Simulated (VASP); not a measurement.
CsMg3:

```
CELL_PARAMETERS angstrom
3.75260 0.00000 0.00000
0.00000 4.90076 0.00000
0.00000 0.00000 8.43452
ATOMIC_POSITIONS crystal
Cs 0.50000 0.00000 0.13759
Mg 0.50000 0.50000 0.74904
Mg 0.00000 0.50000 0.44918
Mg 0.00000 0.00000 0.66419
```

The cell comes from a database or a generator and needn't be the stable form of this composition.

| Item | Value |
| --- | --- |
| Program | VASP 6.6.1 |
| Task | single point |
| Functional | PBE |
| Potentials or basis | VASP PAW PBE potentials, release 64 (Cs_sv, Mg) |
| Cutoff | 520 eV |
| k mesh | 7 × 6 × 3 |
| Occupations | fermi-dirac, width 0.05 eV |
| Spin | no spin polarisation |

On this cell: pressure 0.0 GPa; largest force 0.075 eV/Å; band gap on the k mesh none (metal or under the smearing width).

The same run follows on a disturbed copy (atoms moved at random, drawn with an rms of 0.05 Å):

```
Cs Mg
1.0
     3.75260    0.00000    0.00000
     0.00000    4.90076    0.00000
     0.00000    0.00000    8.43452
Cs Mg
1 3
Direct
  0.49361 0.00577 0.13642
  0.50258 0.49906 0.74613
  0.00279 0.49678 0.45057
  0.00585 0.00411 0.66298
```

**Question.** What changes?

**Answer.** The energy (extrapolated to zero smearing) moves by +0.6 meV/atom; pressure 0.1 GPa; largest force 0.137 eV/Å; band gap on the k mesh none (metal or under the smearing width).

Forces in eV/Å, atoms in the order of the input:
```
Cs   0.009 -0.028  0.001
Mg   0.016  0.054 -0.021
Mg  -0.011  0.078 -0.069
Mg  -0.014 -0.104  0.089
```

Stress tensor (GPa, compression positive):
```
-0.46  0.00 -0.02
 0.00  0.58 -0.03
-0.02 -0.03  0.11
```

Of two timed runs behind this (PBE single point; inputs of 4 atoms), the shorter took 1.8 min of wall time and the longer 3.3 min, on one MPI rank of Intel Xeon Platinum 8175M (Skylake/Cascade Lake). Launch command: `mpirun -np 1 vasp_std > vasp.out`. The hosts were shared, so the times are rough.
